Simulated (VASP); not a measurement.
# MnPbO3 (Pm-3m) in VASP: single point with r2SCAN+U

Aim: the single point of MnPbO3 with r2SCAN+U.

Everything below comes from runs of VASP 6.6.1. Logs are shortened: lines on timing, memory, paths and dates and some standing lists are left out, and cuts for length are marked.

### 1 The cell of the first run

It takes space group Pm-3m (No. 221, cubic). The conventional cell has a = 3.915 Å, b = 3.915 Å, c = 3.915 Å, α = 90.00°, β = 90.00°, γ = 90.00°. Mn (site symmetry m-3m) has 6 O at 1.96 Å within 2.6 Å. Within 3.6 Å of Pb (site symmetry m-3m) lie 12 O at 2.77 Å and 8 Mn at 3.39 Å. O (site symmetry 4/mmm) has 2 Mn at 1.96 Å within 2.6 Å.

### 2 Single point, r2SCAN+U, collinear spin, ferromagnetic start

Input file POSCAR:

```
MnPbO3
1.0
    3.9146330000      0.0000000000      0.0000000000
    0.0000000000      3.9146330000      0.0000000000
    0.0000000000      0.0000000000      3.9146330000
Mn Pb O
1 1 3
Direct
    0.5000000000      0.5000000000      0.5000000000
    0.0000000000      0.0000000000      0.0000000000
    0.0000000000      0.5000000000      0.5000000000
    0.5000000000      0.0000000000      0.5000000000
    0.5000000000      0.5000000000      0.0000000000
```

Input file INCAR.step1:

```
SYSTEM = MnPbO3
PREC = Accurate ; ENCUT = 660
ISMEAR = -1 ; SIGMA = 0.05
LREAL = .False. ; LASPH = .True.
NELM = 200 ; ISPIN = 2
MAGMOM = 4 0 0 0 0 ; LMAXMIX = 4
LDAU = .True. ; LDAUTYPE = 2
LDAUL = 2 -1 -1 ; LDAUU = 6 0 0
LDAUJ = 0 0 0 ; NBANDS = 34
GGA = PE ; ALGO = Normal
EDIFF = 1E-5 ; LWAVE = .True.
LCHARG = .False. ; GGA_COMPAT = .False.
```

Input file INCAR.step2:

```
SYSTEM = MnPbO3
PREC = Accurate ; ENCUT = 660
EDIFF = 1E-6 ; ISMEAR = -1
SIGMA = 0.05 ; LREAL = .False.
LASPH = .True. ; NELM = 200
ALGO = Normal ; ISIF = 2
LWAVE = .False. ; LCHARG = .True.
ISPIN = 2 ; MAGMOM = 4 0 0 0 0
LORBIT = 11 ; LMAXMIX = 4
LDAU = .True. ; LDAUTYPE = 2
LDAUL = 2 -1 -1 ; LDAUU = 6 0 0
LDAUJ = 0 0 0 ; LDAUPRINT = 1
METAGGA = R2SCAN ; LMIXTAU = .True.
LELF = .True. ; LVHAR = .True.
NBANDS = 34 ; ISTART = 1
GGA_COMPAT = .False.
```

Input file KPOINTS:

```
regular mesh
0
Gamma
  6 6 6
  0 0 0
```

Potentials or basis: VASP PAW PBE potentials, release 64 (Mn_pv, Pb_d, O).

The run is started by

```
> cat potpaw_PBE.64/Mn_pv/POTCAR potpaw_PBE.64/Pb_d/POTCAR potpaw_PBE.64/O/POTCAR > POTCAR
> cp INCAR.step1 INCAR
> mpirun -np 1 vasp_std > vasp.out
> cp INCAR.step2 INCAR
> mpirun -np 1 vasp_std > vasp.out
```

OUTCAR:

```text
SYSTEM = MnPbO3
   PREC = Accurate
   ENCUT = 660
   EDIFF = 1E-6
   ISMEAR = -1
   LREAL = .False.
   LASPH = .True.
   NELM = 200
   ISIF = 2
   ISPIN = 2
   LORBIT = 11
   METAGGA = R2SCAN
   ISTART = 1

 ion  position               nearest neighbor table
   1  0.500  0.500  0.500-   3 1.96   4 1.96   5 1.96   5 1.96   4 1.96   3 1.96   2 3.39   2 3.39
                             2 3.39   2 3.39   2 3.39   2 3.39   2 3.39   2 3.39
   2  0.000  0.000  0.000-   3 2.77   4 2.77   5 2.77   3 2.77   4 2.77   3 2.77   5 2.77   3 2.77
                             4 2.77   5 2.77   4 2.77   5 2.77   1 3.39   1 3.39   1 3.39   1 3.39
   3  0.000  0.500  0.500-   1 1.96   1 1.96   2 2.77   2 2.77   2 2.77   2 2.77
   4  0.500  0.000  0.500-   1 1.96   1 1.96   2 2.77   2 2.77   2 2.77   2 2.77
   5  0.500  0.500  0.000-   1 1.96   1 1.96   2 2.77   2 2.77   2 2.77   2 2.77

  LATTYP: Found a simple cubic cell.
 ALAT       =     3.9146330000

  Lattice vectors:

 A1 = (   3.9146330000,   0.0000000000,   0.0000000000)
 A2 = (   0.0000000000,   3.9146330000,   0.0000000000)
 A3 = (   0.0000000000,   0.0000000000,   3.9146330000)

Analysis of symmetry for initial positions (statically):
=====================================================================
 Subroutine PRICEL returns:
 Original cell was already a primitive cell.

 Routine SETGRP: Setting up the symmetry group for a
 simple cubic supercell.

 Subroutine GETGRP returns: Found 48 space group operations
 (whereof 48 operations were pure point group operations)
 out of a pool of 48 trial point group operations.

The static configuration has the point symmetry O_h .

Analysis of symmetry for dynamics (positions and initial velocities):
=====================================================================
 Subroutine PRICEL returns:
 Original cell was already a primitive cell.

 Routine SETGRP: Setting up the symmetry group for a
 simple cubic supercell.

 Subroutine GETGRP returns: Found 48 space group operations
 (whereof 48 operations were pure point group operations)
 out of a pool of 48 trial point group operations.

The dynamic configuration has the point symmetry O_h .

Analysis of structural, dynamic, and magnetic symmetry:
=====================================================================
 Subroutine PRICEL returns:
 Original cell was already a primitive cell.

 Routine SETGRP: Setting up the symmetry group for a
 simple cubic supercell.

 Subroutine GETGRP returns: Found 48 space group operations
 (whereof 48 operations were pure point group operations)
 out of a pool of 48 trial point group operations.

The overall configuration has the point symmetry O_h .

 Subroutine INISYM returns: Found 48 space group operations
 (whereof 48 operations are pure point group operations),
 and found     1 'primitive' translations

----------------------------------------------------------------------------------------

                                     Primitive cell

  volume of cell :      59.9892

  direct lattice vectors                    reciprocal lattice vectors
     3.914633000  0.000000000  0.000000000     0.255451788  0.000000000  0.000000000
     0.000000000  3.914633000  0.000000000     0.000000000  0.255451788  0.000000000
     0.000000000  0.000000000  3.914633000     0.000000000  0.000000000  0.255451788

  length of vectors
     3.914633000  3.914633000  3.914633000     0.255451788  0.255451788  0.255451788

  position of ions in fractional coordinates (direct lattice)
     0.500000000  0.500000000  0.500000000
     0.000000000  0.000000000  0.000000000
     0.000000000  0.500000000  0.500000000
     0.500000000  0.000000000  0.500000000
     0.500000000  0.500000000  0.000000000

  ion indices of the primitive-cell ions
   primitive index   ion index
                 1           1
                 2           2
                 3           3
[... 92 lines left out ...]
  Thomas-Fermi vector in A             =   2.600646
   LORBIT       =     11    0 simple, 1 ext, 2 COOP (PROOUT), +10 PAW based schemes
 LDA+U is selected, type is set to LDAUTYPE =  2
   angular momentum for each species LDAUL =     2   -1   -1
   U (eV)           for each species LDAUU =   6.0  0.0  0.0
   J (eV)           for each species LDAUJ =   0.0  0.0  0.0
   METAGGA = R2SCAN    functional components
   LHFCALC =     F    Hartree Fock is set to
   AEXX    =    0.0000 exact exchange contribution
   IVDW    =     0    specifies the selected vdW correction
   LEPSILON=     F    determine dielectric tensor
   LRPA    =     F    only Hartree local field effects (RPA)
 spin polarized calculation
  energy-cutoff  :      660.00
  volume of cell :       59.99
 maximum number of plane-waves:      2332
 NGX is ok and might be reduce to    36
   NGX = 17   NGY = 17   NGZ = 17

atom =   1  type =  1  l = 2

 onsite density matrix

spin component  1

  0.9667  0.0000 -0.0000  0.0000 -0.0000
  0.0000  0.9667 -0.0000  0.0000  0.0000
 -0.0000 -0.0000  0.7153  0.0000 -0.0000
  0.0000  0.0000  0.0000  0.9667  0.0000
 -0.0000  0.0000 -0.0000  0.0000  0.7153

spin component  2

  0.0472 -0.0000  0.0000 -0.0000  0.0000
 -0.0000  0.0472 -0.0000  0.0000 -0.0000
  0.0000 -0.0000  0.1746 -0.0000  0.0000
 -0.0000  0.0000 -0.0000  0.0472 -0.0000
  0.0000 -0.0000  0.0000 -0.0000  0.1746

 occupancies and eigenvectors

  o =  0.0472  v =  0.0000  0.0000  0.0000  0.0000  0.0000 -0.0004 -0.0115 -0.0000 -0.9999  0.0000      0.0000  0.0000  0.0000  0.0000  0.0000  0.0000  0.0000  0.0000  0.0000  0.0000
  o =  0.0472  v =  0.0000  0.0000  0.0000  0.0000  0.0000 -0.0016 -0.9999 -0.0000  0.0115  0.0000      0.0000  0.0000  0.0000  0.0000  0.0000  0.0000  0.0000  0.0000  0.0000  0.0000
  o =  0.0472  v =  0.0000  0.0000  0.0000  0.0000  0.0000  1.0000 -0.0016 -0.0000 -0.0004 -0.0000      0.0000  0.0000  0.0000  0.0000  0.0000  0.0000  0.0000  0.0000  0.0000  0.0000
  o =  0.1746  v =  0.0000  0.0000  0.0000  0.0000  0.0000  0.0000  0.0000  0.9073 -0.0000 -0.4204      0.0000  0.0000  0.0000  0.0000  0.0000  0.0000  0.0000  0.0000  0.0000  0.0000
  o =  0.1746  v =  0.0000  0.0000  0.0000  0.0000  0.0000 -0.0000  0.0000 -0.4204 -0.0000 -0.9073      0.0000  0.0000  0.0000  0.0000  0.0000  0.0000  0.0000  0.0000  0.0000  0.0000
  o =  0.7153  v =  0.0000 -0.0000 -0.9901  0.0000 -0.1403  0.0000  0.0000  0.0000  0.0000  0.0000      0.0000  0.0000  0.0000  0.0000  0.0000  0.0000  0.0000  0.0000  0.0000  0.0000
  o =  0.7153  v =  0.0000 -0.0000 -0.1403  0.0000  0.9901  0.0000  0.0000  0.0000  0.0000  0.0000      0.0000  0.0000  0.0000  0.0000  0.0000  0.0000  0.0000  0.0000  0.0000  0.0000
  o =  0.9667  v =  1.0000  0.0000  0.0000  0.0000  0.0000  0.0000  0.0000  0.0000  0.0000  0.0000      0.0000  0.0000  0.0000  0.0000  0.0000  0.0000  0.0000  0.0000  0.0000  0.0000
  o =  0.9667  v =  0.0000 -0.1510 -0.0000 -0.9885  0.0000  0.0000  0.0000  0.0000  0.0000  0.0000      0.0000  0.0000  0.0000  0.0000  0.0000  0.0000  0.0000  0.0000  0.0000  0.0000
  o =  0.9667  v =  0.0000  0.9885 -0.0000 -0.1510  0.0000  0.0000  0.0000  0.0000  0.0000  0.0000      0.0000  0.0000  0.0000  0.0000  0.0000  0.0000  0.0000  0.0000  0.0000  0.0000

 number of electron      45.0000002 magnetization       3.0179548

 Free energy of the ion-electron system (eV)
  ---------------------------------------------------
  ext. energy  EPLUGINS =         0.00000000
  ---------------------------------------------------
  free energy    TOTEN  =       -93.72360433 eV

  energy without entropy =      -93.71087797  energy(sigma->0) =      -93.71724115

 E-fermi :   5.6001     XC(G=0): -12.3610

 val. band max:        5.5545106083   @ k =   0.5000   0.5000   0.0000
 cond. band min:       5.6173620807   @ k =   0.5000   0.0000   0.0000
 fundamental gap:      0.0628514724
 Fermi energy:         5.6000584609

 spin component 1

 k-point     1 :       0.0000    0.0000    0.0000
  band No.  band energies     occupation
      1     -46.8518      1.00000
      2     -46.8518      1.00000
      3     -46.8518      1.00000
      4     -13.3896      1.00000
      5     -12.0048      1.00000
      6     -12.0048      1.00000
[... 729 lines left out ...]
     33      21.8754      0.00000
     34      25.8165      0.00000
 Fermi energy:         5.6000584609

 spin component 2

 k-point     1 :       0.0000    0.0000    0.0000
  band No.  band energies     occupation
      1     -41.2718      1.00000
      2     -41.2718      1.00000
      3     -41.2718      1.00000
      4     -13.8711      1.00000
      5     -12.3484      1.00000
      6     -12.3484      1.00000
[... 729 lines left out ...]
     33      22.0253      0.00000
     34      25.9078      0.00000

------------------------ aborting loop because EDIFF is reached ----------------------------------------

  FORCE on cell =-STRESS in cart. coord.  units (eV):
  Direction    XX          YY          ZZ          XY          YZ          ZX
  --------------------------------------------------------------------------------------
  -------------------------------------------------------------------------------------
  Total       -0.1227688     -0.1227688     -0.1227688      0.0000000      0.0000000     -0.0000000
  in kB       -3.2788792     -3.2788792     -3.2788792      0.0000000      0.0000000     -0.0000000
  external PRESSURE =      -3.2788792 kB  Pullay stress =       0.0000000 kB

 VOLUME and BASIS-vectors are now :
 -----------------------------------------------------------------------------
  energy-cutoff  :      660.00
  volume of cell :       59.99
      direct lattice vectors                 reciprocal lattice vectors
     3.914633000  0.000000000  0.000000000     0.255451788  0.000000000  0.000000000
     0.000000000  3.914633000  0.000000000     0.000000000  0.255451788  0.000000000
     0.000000000  0.000000000  3.914633000     0.000000000  0.000000000  0.255451788

 POSITION                                       TOTAL-FORCE (eV/Angst)
 -----------------------------------------------------------------------------------
      1.95732      1.95732      1.95732         0.000000      0.000000      0.000000
      0.00000      0.00000      0.00000         0.000000      0.000000      0.000000
      0.00000      1.95732      1.95732         0.000000      0.000000      0.000000
      1.95732      0.00000      1.95732         0.000000      0.000000      0.000000
      1.95732      1.95732      0.00000         0.000000      0.000000      0.000000
 -----------------------------------------------------------------------------------
    total drift:                                0.000000      0.000000      0.000000

  FREE ENERGIE OF THE ION-ELECTRON SYSTEM (eV)
  ---------------------------------------------------
  free  energy   TOTEN  =       -93.7236043290 eV

  energy  without entropy=      -93.7108779714  energy(sigma->0) =      -93.71724115

 total charge

# of ion       s       p       d       tot
------------------------------------------
    1        0.329   6.354   4.794  11.477
    2        1.472   0.345   9.863  11.679
    3        1.576   3.428   0.000   5.005
    4        1.576   3.428   0.000   5.005
    5        1.576   3.428   0.000   5.005
--------------------------------------------------
tot          6.530  16.984  14.657  38.171

 magnetization (x)

# of ion       s       p       d       tot
------------------------------------------
    1        0.020   0.018   3.836   3.874
    2       -0.080   0.021  -0.000  -0.059
    3       -0.000  -0.269   0.000  -0.270
    4       -0.000  -0.269   0.000  -0.270
    5       -0.000  -0.269   0.000  -0.270
--------------------------------------------------
tot         -0.061  -0.769   3.836   3.005
```

It took 4.8 min on 1 thread of Intel Xeon Platinum 8488C (Sapphire Rapids), shared host; peak memory 0.32 GiB.

What came out:

| Property | Result |
| --- | --- |
| Free energy | -93.7236 eV |
| Pressure | -0.3 GPa |
| Band gap on the k mesh | zero (filled and empty bands overlap) |
| Net moment | 3.02 μB per cell |
| Site moments | Mn +3.87; Pb -0.06; O -0.27 μB |
| Valence electrons inside the program's atomic spheres | Mn 11.48; Pb 11.68; O 5.00 |

Eigenvalues of the final occupation matrices:
| site | spin | trace | eigenvalues |
| --- | --- | --- | --- |
| site 1 d | 1 | 4.33 | 0.72 0.72 0.97 0.97 0.97 |
| site 1 d | 2 | 0.49 | 0.05 0.05 0.05 0.17 0.17 |

Caveat: the PAW data sets were made with another functional, which shifts forces and pressure a little; spin-orbit coupling is left out, which moves the levels of the heavy elements; a cell with one magnetic atom can't hold antiferromagnetic order, which such compounds often take. The state reached can hang on the start; a lower one may exist.

The gap in the log of VASP goes by the Fermi energy; the results here count the filled bands.